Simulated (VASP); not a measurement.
# PbS: on-the-fly training of a machine-learned force field

PbS, Amm2 (no. 38), 16 atoms in the cell. PBEsol, machine-learned force field (on-the-fly training); PAW potentials Pb, S (PBE set).

Atoms in the training cell: 16; Target temperature (K): 300; Ensemble of the training: NpT, Langevin, temperature ramp.

## Input

INCAR:
```
SYSTEM = PbS
ALGO     = Normal         ! electronic algorithm
EDIFF    = 1E-6           ! SCF threshold, eV
ENCUT    = 340            ! plane-wave cutoff, eV
GGA      = PS             ! functional
IBRION   = 0              ! ionic algorithm
ISIF     = 3              ! what is computed and relaxed
ISMEAR   = 0              ! smearing method
ISYM     = 0            
KPAR     = 4            
LANGEVIN_GAMMA= 10 10        
LANGEVIN_GAMMA_L= 5            
LASPH    = .TRUE.         ! aspherical terms in the spheres
LCHARG   = .FALSE.        ! write CHGCAR
LREAL    = Auto         
LWAVE    = .FALSE.        ! write WAVECAR
MDALGO   = 3            
ML_LMLFF = .TRUE.       
ML_MB    = 1200         
ML_MCONF = 600          
ML_MODE  = train        
NELM     = 80             ! most SCF steps
NELMIN   = 4            
NSW      = 4500           ! ionic steps
NWRITE   = 0            
PMASS    = 100          
POTIM    = 2              ! step
PREC     = Normal         ! precision mode
RANDOM_SEED= 143426 0 0   
SIGMA    = 0.05           ! smearing width, eV
TEBEG    = 90           
TEEND    = 390           
```

KPOINTS:
```
k-points
0
Monkhorst-Pack
  2 2 2
```

POSCAR:
```
PbS
1.0
    8.139856000000      0.000000000000      0.000000000000
    0.000000000000      5.689818000000      5.573599000000
    0.000000000000     -5.689818000000      5.573599000000
Pb S
8 8
Direct
   -0.005911147017      0.815411405002      0.829376972923
    0.503099159774      0.830311388844      0.818331604614
    0.245926360462      0.137279323633      0.145554952365
    0.762050211033      0.132186779794      0.129310391384
   -0.007063504849      0.348677241357      0.655767795641
    0.487232195441      0.332446620052      0.657292209191
   -0.004638569238      0.656699529569      0.337882625524
    0.504079028944      0.659606749715      0.336309000926
    0.253019496855      0.632782871719      0.624031920736
    0.748107606869      0.631147923445      0.641490054136
   -0.009504483225      0.310801170979      0.310582987613
    0.497756684509      0.303238225657      0.314288770738
    0.241955664314      0.111916471748      0.783177355001
    0.741822828773      0.127879521932      0.772508570767
    0.235273817922      0.770326810066      0.110487169567
    0.750243669324      0.764349292796      0.106919186769
```

Commands:
```
cat potpaw_PBE.64/Pb/POTCAR potpaw_PBE.64/S/POTCAR > POTCAR
# POSCAR: the crystal's sites, moved at random by about 0.06 A along each axis
mpirun -np 4 vasp_std > vasp.out
cp ML_ABN ../ML_AB.train
cp ML_FFN ../ML_FF.train
```

## Result

- MD steps with a DFT calculation: 387
- MD steps: 4500
- Force error on the training data while learning (meV/Å): 36.9
- Energy error on the training data while learning (meV/atom): 1.094
- Last threshold of the force error (eV/Å): 0.0242

Errors on the training data as learning went on:

| MD step | Energy (meV/atom) | Forces (meV/Å) | Stress (kbar) |
|---|---|---|---|
| 1 | 49.200 | 84.3 | 12.75 |
| 9 | 0.027 | 27.6 | 0.08 |
| 16 | 0.061 | 17.2 | 0.10 |
| 202 | 0.204 | 16.2 | 0.49 |
| 369 | 0.234 | 18.7 | 0.42 |
| 734 | 0.355 | 21.9 | 0.50 |
| 1127 | 0.431 | 24.6 | 0.54 |
| 1500 | 0.573 | 26.7 | 0.57 |
| 1894 | 0.693 | 29.0 | 0.66 |
| 2621 | 0.710 | 31.3 | 0.66 |
| 2949 | 0.720 | 32.8 | 0.65 |
| 3555 | 0.767 | 33.6 | 0.67 |
| 4034 | 0.889 | 35.3 | 0.72 |
| 4500 | 1.094 | 36.9 | 0.73 |

DFT calculations in each fifth of the run: 109, 89, 53, 63, 73.

ML_LOGFILE:
```
ML_LOGFILE 0.2.5

* MEMORY INFORMATION ********************

Estimated memory consumption for ML force field generation (MB):

Persistent allocations for force field  :    259.1
|
|-- CMAT for basis  :     49.7
|-- SINV for basis  :     12.5
|-- FMAT for basis  :    167.0
|-- DESC for basis  :      5.8
|-- DESC product matrix  :      6.4

Persistent allocations for ab initio data     :      1.0
|
|-- Ab initio data  :      0.9
|-- Ab initio data (new)  :      0.0

Temporary allocations for sparsification  :     86.8
|
|-- SVD matrices  :     86.7

Other temporary allocations  :     38.1
|
|-- Descriptors  :      6.4
|-- Regression  :     28.6
|-- Prediction  :      3.1

Total memory consumption  :    397.3

********************

* MACHINE LEARNING SETTINGS ********************

General settings
------------------------------------------------------------
Machine learning operation mode in strings (supertag)  :         train (I) ML_MODE
Machine learning operation mode  :             0     ML_ISTART
Machine learning force field type  :        kernel     ML_TYPE
Controls the verbosity of the output at each MD step when machine learning is used  :             1     ML_OUTPUT_MODE
[... 436 lines left out ...]

Program part                                         system clock (sec)       cpu time (sec)
---------------------------------------------------|--------------------|-------------------
Setup (file I/O, parameters,...)                   |              0.225 |              0.215
Descriptor and design matrix                       |             56.729 |             53.746
Sparsification of configurations                   |             19.293 |             18.379
Regression                                         |             26.366 |             25.085
Prediction                                         |            112.026 |            106.190
---------------------------------------------------|--------------------|-------------------
TOTAL                                              |            214.639 |            203.615

********************
```

Limits: These errors are on the data that the field was fitted to, not on fresh structures; the cell changed its shape by 5 % in training, so part of the data may belong to another structure.

VASP 6.6.1 took 2683 s on 4 cores (Intel Xeon 6975P-C (Granite Rapids)), a shared host.
